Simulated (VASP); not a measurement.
# Rb2NaSbF6 (Fm-3m) in VASP: single point with PBEsol

Aim: the single point of Rb2NaSbF6 with PBEsol.

All numbers are computed with VASP 6.6.1; they aren't measurements. Logs are shortened: lines on timing, memory, paths and dates and some standing lists are left out, and cuts for length are marked.

## (1) The cell of the first run

The structure is cubic, space group Fm-3m (No. 225). Conventional cell: a = 9.064 Å, b = 9.064 Å, c = 9.064 Å, α = 90.00°, β = 90.00°, γ = 90.00°. Within 4.2 Å of Rb (site symmetry -43m) lie 12 F at 3.20 Å and 4 Na at 3.92 Å and 4 Sb at 3.92 Å. Na (site symmetry m-3m) has 6 F at 2.32 Å within 3.1 Å. Sb (site symmetry m-3m) has 6 F at 2.21 Å within 2.9 Å. Within 2.9 Å of F (site symmetry 4mm) lie 1 Sb at 2.21 Å and 1 Na at 2.32 Å.

## (2) Single point, PBEsol

The input, INCAR:

```
PREC = Accurate
ENCUT = 520
EDIFF = 1E-7
ISMEAR = 0
SIGMA = 0.01
LREAL = F
LASPH = T
NELM = 60
ALGO = Normal
ISIF = 2
LWAVE = F
LCHARG = F
GGA = PS
NBANDS = 47
```

The input, KPOINTS:

```
Automatic mesh
0
Gamma
  4 4 4
```

The input, POSCAR:

```
Rb2NaSbF6
1.0
    0.0000000000      4.5318170000      4.5318170000
    4.5318170000      0.0000000000      4.5318170000
    4.5318170000      4.5318170000      0.0000000000
Rb Na Sb F
2 1 1 6
Direct
    0.7500000000      0.7500000000      0.7500000000
    0.2500000000      0.2500000000      0.2500000000
    0.5000000000      0.5000000000      0.5000000000
    0.0000000000      0.0000000000      0.0000000000
    0.7562980000      0.2437020000      0.2437020000
    0.2437020000      0.2437020000      0.7562980000
    0.2437020000      0.7562980000      0.7562980000
    0.2437020000      0.7562980000      0.2437020000
    0.7562980000      0.2437020000      0.7562980000
    0.7562980000      0.7562980000      0.2437020000
```

Potentials or basis: VASP PAW PBE potentials, release 64 (Rb_sv, Na_pv, Sb, F).

On the command line:

```sh
$ cat potpaw_PBE.64/Rb_sv/POTCAR potpaw_PBE.64/Na_pv/POTCAR potpaw_PBE.64/Sb/POTCAR potpaw_PBE.64/F/POTCAR > POTCAR
$ mpirun -np 1 vasp_std > vasp.out
```

OUTCAR:

```text
PREC = Accurate
   ENCUT = 520
   EDIFF = 1E-7
   ISMEAR = 0
   LREAL = F
   LASPH = T
   NELM = 60
   ISIF = 2
   GGA = PS

 ion  position               nearest neighbor table
   1  0.750  0.750  0.750-   7 3.20   9 3.20   5 3.20   8 3.20   5 3.20   9 3.20   7 3.20   8 3.20
                            10 3.20   6 3.20  10 3.20   6 3.20   4 3.92   3 3.92   3 3.92   4 3.92
   2  0.250  0.250  0.250-   5 3.20   9 3.20   7 3.20   8 3.20   7 3.20   9 3.20   5 3.20   8 3.20
                            10 3.20   6 3.20   6 3.20  10 3.20   3 3.92   4 3.92   4 3.92   4 3.92
   3  0.500  0.500  0.500-   5 2.32   6 2.32   7 2.32   8 2.32   9 2.32  10 2.32   2 3.92   2 3.92
                             1 3.92   2 3.92   2 3.92   1 3.92   1 3.92   1 3.92
   4  0.000  0.000  0.000-   5 2.21   6 2.21   7 2.21   8 2.21   9 2.21  10 2.21   1 3.92   1 3.92
                             1 3.92   2 3.92   1 3.92   2 3.92   2 3.92   2 3.92
   5  0.756  0.244  0.244-   4 2.21   3 2.32   2 3.20   1 3.20   1 3.20   2 3.20
   6  0.244  0.244  0.756-   4 2.21   3 2.32   2 3.20   1 3.20   1 3.20   2 3.20
   7  0.244  0.756  0.756-   4 2.21   3 2.32   1 3.20   1 3.20   2 3.20   2 3.20
   8  0.244  0.756  0.244-   4 2.21   3 2.32   2 3.20   1 3.20   1 3.20   2 3.20
   9  0.756  0.244  0.756-   4 2.21   3 2.32   1 3.20   1 3.20   2 3.20   2 3.20
  10  0.756  0.756  0.244-   4 2.21   3 2.32   1 3.20   1 3.20   2 3.20   2 3.20

  LATTYP: Found a face centered cubic cell.
 ALAT       =     9.0636340000

  Lattice vectors:

 A1 = (   0.0000000000,   4.5318170000,   4.5318170000)
 A2 = (   4.5318170000,   0.0000000000,   4.5318170000)
 A3 = (   4.5318170000,   4.5318170000,   0.0000000000)

Analysis of symmetry for initial positions (statically):
=====================================================================
 Subroutine PRICEL returns:
 Original cell was already a primitive cell.

 Routine SETGRP: Setting up the symmetry group for a
 face centered cubic supercell.

 Subroutine GETGRP returns: Found 48 space group operations
 (whereof 48 operations were pure point group operations)
 out of a pool of 48 trial point group operations.

The static configuration has the point symmetry O_h .

Analysis of symmetry for dynamics (positions and initial velocities):
=====================================================================
 Subroutine PRICEL returns:
 Original cell was already a primitive cell.

 Routine SETGRP: Setting up the symmetry group for a
 face centered cubic supercell.

 Subroutine GETGRP returns: Found 48 space group operations
 (whereof 48 operations were pure point group operations)
 out of a pool of 48 trial point group operations.

The dynamic configuration has the point symmetry O_h .

 Subroutine INISYM returns: Found 48 space group operations
 (whereof 48 operations are pure point group operations),
 and found     1 'primitive' translations

----------------------------------------------------------------------------------------

                                     Primitive cell

  volume of cell :     186.1432

  direct lattice vectors                    reciprocal lattice vectors
     0.000000000  4.531817000  4.531817000    -0.110331022  0.110331022  0.110331022
     4.531817000  0.000000000  4.531817000     0.110331022 -0.110331022  0.110331022
     4.531817000  4.531817000  0.000000000     0.110331022  0.110331022 -0.110331022

  length of vectors
     6.408957064  6.408957064  6.408957064     0.191098935  0.191098935  0.191098935

  position of ions in fractional coordinates (direct lattice)
     0.750000000  0.750000000  0.750000000
     0.250000000  0.250000000  0.250000000
     0.500000000  0.500000000  0.500000000
     0.000000000  0.000000000  0.000000000
     0.756298000  0.243702000  0.243702000
     0.243702000  0.243702000  0.756298000
     0.243702000  0.756298000  0.756298000
     0.243702000  0.756298000  0.243702000
     0.756298000  0.243702000  0.756298000
     0.756298000  0.756298000  0.243702000

  ion indices of the primitive-cell ions
   primitive index   ion index
                 1           1
                 2           2
                 3           3
                 4           4
                 5           5
                 6           6
                 7           7
                 8           8
                 9           9
                10          10

----------------------------------------------------------------------------------------

 KPOINTS: Automatic mesh

Automatic generation of k-mesh.
 Grid dimensions read from file:
 generate k-points for:    4    4    4

 Generating k-lattice:

  Cartesian coordinates                     Fractional coordinates (reciprocal lattice)
    -0.027582755  0.027582755  0.027582755     0.250000000  0.000000000  0.000000000
     0.027582755 -0.027582755  0.027582755     0.000000000  0.250000000  0.000000000
     0.027582755  0.027582755 -0.027582755     0.000000000  0.000000000  0.250000000

  Length of vectors
     0.047774734  0.047774734  0.047774734

  Shift w.r.t. Gamma in fractional coordinates (k-lattice)
     0.000000000  0.000000000  0.000000000

 Subroutine IBZKPT returns following result:
 ===========================================

 Found      8 irreducible k-points:

 Following reciprocal coordinates:
            Coordinates               Weight
  0.000000  0.000000  0.000000      1.000000
  0.250000  0.000000  0.000000      8.000000
  0.500000  0.000000  0.000000      4.000000
  0.250000  0.250000  0.000000      6.000000
  0.500000  0.250000  0.000000     24.000000
 -0.250000  0.250000  0.000000     12.000000
  0.500000  0.500000  0.000000      3.000000
 -0.250000  0.500000  0.250000      6.000000
   k-points           NKPTS =      8   k-points in BZ     NKDIM =      8   number of bands    NBANDS=     47
   number of dos      NEDOS =    301   number of ions     NIONS =     10
   total plane-waves  NPLWV = 110592
   dimension x,y,z NGX =    48 NGY =   48 NGZ =   48
   dimension x,y,z NGXF=    96 NGYF=   96 NGZF=   96
   ions per type =               2   1   1   6
   NGX,Y,Z   is equivalent  to a cutoff of  12.45, 12.45, 12.45 a.u.
   NGXF,Y,Z  is equivalent  to a cutoff of  24.90, 24.90, 24.90 a.u.
 SYSTEM =  unknown system
   PREC   = accura    normal or accurate (medium, high low for compatibility)
   ISTART =      0    job   : 0-new  1-cont  2-samecut
   ICHARG =      2    charge: 1-file 2-atom 10-const
   ISPIN  =      1    spin polarized calculation?
   LNONCOLLINEAR =      F non collinear calculations
   LSORBIT =      F    spin-orbit coupling
   LASPH  =      T    aspherical Exc in radial PAW
   ENCUT  =  520.0 eV  38.22 Ry    6.18 a.u.  11.92 11.92 11.92*2*pi/ulx,y,z
   NELM   =     60;   NELMIN=  2; NELMDL= -5     # of ELM steps
   EDIFF  = 0.1E-06   stopping-criterion for ELM
   LREAL  =      F    real-space projection
   EDIFFG = 0.1E-05   stopping-criterion for IOM
   NSW    =      0    number of steps for IOM
   IBRION =     -1    ionic relax: 0-MD 1-quasi-New 2-CG
   NFREE  =      0    steps in history (QN), initial steepest desc. (CG)
   ISIF   =      2    stress and relaxation
   ISYM   =      2    0-nonsym 1-usesym 2-fastsym
   POTIM  = 0.5000    time-step for ionic-motion
   TEBEG  =    0.0;   TEEND  =   0.0 temperature during run
   PSTRESS=    0.0 pullay stress
   NELECT =      72.0000    total number of electrons
   NUPDOWN=      -1.0000    fix difference up-down
   EMIN   =  10.00;   EMAX   =-10.00  energy-range for DOS
   EFERMI =   0.00;   METHOD = LEGACY
   ISMEAR =     0;   SIGMA  =   0.01  broadening in eV -4-tet -1-fermi 0-gaus
   EFERMI_NEDOS =   21; number of points for ismear=-14 and -15
   IALGO  =     38    algorithm
   IMIX   =      4    mixing-type and parameters
     AMIX     =   0.40;   BMIX     =  1.00
     AMIX_MAG =   1.60;   BMIX_MAG =  1.00
  volume/ion in A,a.u.               =      18.61       125.62
  Fermi-wavevector in a.u.,A,eV,Ry     =   1.192806  2.254077 19.358194  1.422787
  Thomas-Fermi vector in A             =   2.328836
   LORBIT       =      0    0 simple, 1 ext, 2 COOP (PROOUT), +10 PAW based schemes
   GGA     = PS    functional components
   LHFCALC =     F    Hartree Fock is set to
   AEXX    =    0.0000 exact exchange contribution
   IVDW    =     0    specifies the selected vdW correction
   LEPSILON=     F    determine dielectric tensor
   LRPA    =     F    only Hartree local field effects (RPA)
 non-spin polarized calculation
 Gauss-broadening in eV      SIGMA  =   0.01
  energy-cutoff  :      520.00
  volume of cell :      186.14
 maximum number of plane-waves:      5044
   NGX = 23   NGY = 23   NGZ = 23

 number of electron      71.9999970 magnetization

 Free energy of the ion-electron system (eV)
  ---------------------------------------------------
  ext. energy  EPLUGINS =         0.00000000
  ---------------------------------------------------
  free energy    TOTEN  =       -45.83716212 eV

  energy without entropy =      -45.83716212  energy(sigma->0) =      -45.83716212

 E-fermi :   0.3479     XC(G=0):  -8.6719

 val. band max:        0.2737768507   @ k =  -0.2500   0.5000   0.2500
 cond. band min:       4.3207236165   @ k =   0.5000   0.0000   0.0000
 fundamental gap:      4.0469467659
 Fermi energy:         0.3478933398

 k-point     1 :       0.0000    0.0000    0.0000
  band No.  band energies     occupation
      1     -24.9843      2.00000
      2     -24.9548      2.00000
      3     -21.6594      2.00000
      4     -21.4968      2.00000
      5     -21.4968      2.00000
      6     -21.4968      2.00000
[... 39 lines left out ...]
     46       9.1305      0.00000
     47       9.1306      0.00000
[... 348 lines left out ...]
     46       9.0291      0.00000
     47       9.2676      0.00000

------------------------ aborting loop because EDIFF is reached ----------------------------------------

  FORCE on cell =-STRESS in cart. coord.  units (eV):
  Direction    XX          YY          ZZ          XY          YZ          ZX
  --------------------------------------------------------------------------------------
  -------------------------------------------------------------------------------------
  Total       -2.6822902     -2.6822902     -2.6822902      0.0000000      0.0000000     -0.0000000
  in kB      -23.0870934    -23.0870934    -23.0870934      0.0000000      0.0000000     -0.0000000
  external PRESSURE =     -23.0870934 kB  Pullay stress =       0.0000000 kB

 VOLUME and BASIS-vectors are now :
 -----------------------------------------------------------------------------
  energy-cutoff  :      520.00
  volume of cell :      186.14
      direct lattice vectors                 reciprocal lattice vectors
     0.000000000  4.531817000  4.531817000    -0.110331022  0.110331022  0.110331022
     4.531817000  0.000000000  4.531817000     0.110331022 -0.110331022  0.110331022
     4.531817000  4.531817000  0.000000000     0.110331022  0.110331022 -0.110331022

 POSITION                                       TOTAL-FORCE (eV/Angst)
 -----------------------------------------------------------------------------------
      6.79773      6.79773      6.79773         0.000000      0.000000      0.000000
      2.26591      2.26591      2.26591        -0.000000      0.000000     -0.000000
      4.53182      4.53182      4.53182         0.000000      0.000000      0.000000
      0.00000      0.00000      0.00000         0.000000      0.000000     -0.000000
      2.20883      4.53182      4.53182        -0.170100      0.000000      0.000000
      4.53182      4.53182      2.20883         0.000000      0.000000     -0.170100
      6.85481      4.53182      4.53182         0.170100      0.000000      0.000000
      4.53182      2.20883      4.53182         0.000000     -0.170100      0.000000
      4.53182      6.85481      4.53182         0.000000      0.170100      0.000000
      4.53182      4.53182      6.85481         0.000000      0.000000      0.170100
 -----------------------------------------------------------------------------------
    total drift:                                0.000000      0.000000      0.000000

  FREE ENERGIE OF THE ION-ELECTRON SYSTEM (eV)
  ---------------------------------------------------
  free  energy   TOTEN  =       -45.8371621161 eV

  energy  without entropy=      -45.8371621161  energy(sigma->0) =      -45.83716212
```

Wall time 1.8 min (1 thread of Intel Xeon Platinum 8375C at 2.90GHz (Ice Lake), shared host); peak memory 0.35 GiB.

Results:

* Free energy: -45.8372 eV
* Pressure: -2.3 GPa
* Largest force: 0.170 eV/Å
* Band gap on the k mesh: 4.05 eV (least direct gap 4.14 eV)

Forces in eV/Å, atoms in the order of the input:
```
Rb   0.000  0.000  0.000
Rb   0.000  0.000  0.000
Na   0.000  0.000  0.000
Sb   0.000  0.000  0.000
F   -0.170  0.000  0.000
F    0.000  0.000 -0.170
F    0.170  0.000  0.000
F    0.000 -0.170  0.000
F    0.000  0.170  0.000
F    0.000  0.000  0.170
```

Caveat: the PAW data sets were made with another functional, which shifts forces and pressure a little; spin-orbit coupling is left out, which moves the levels of the heavy elements. A k mesh can miss the band edges.
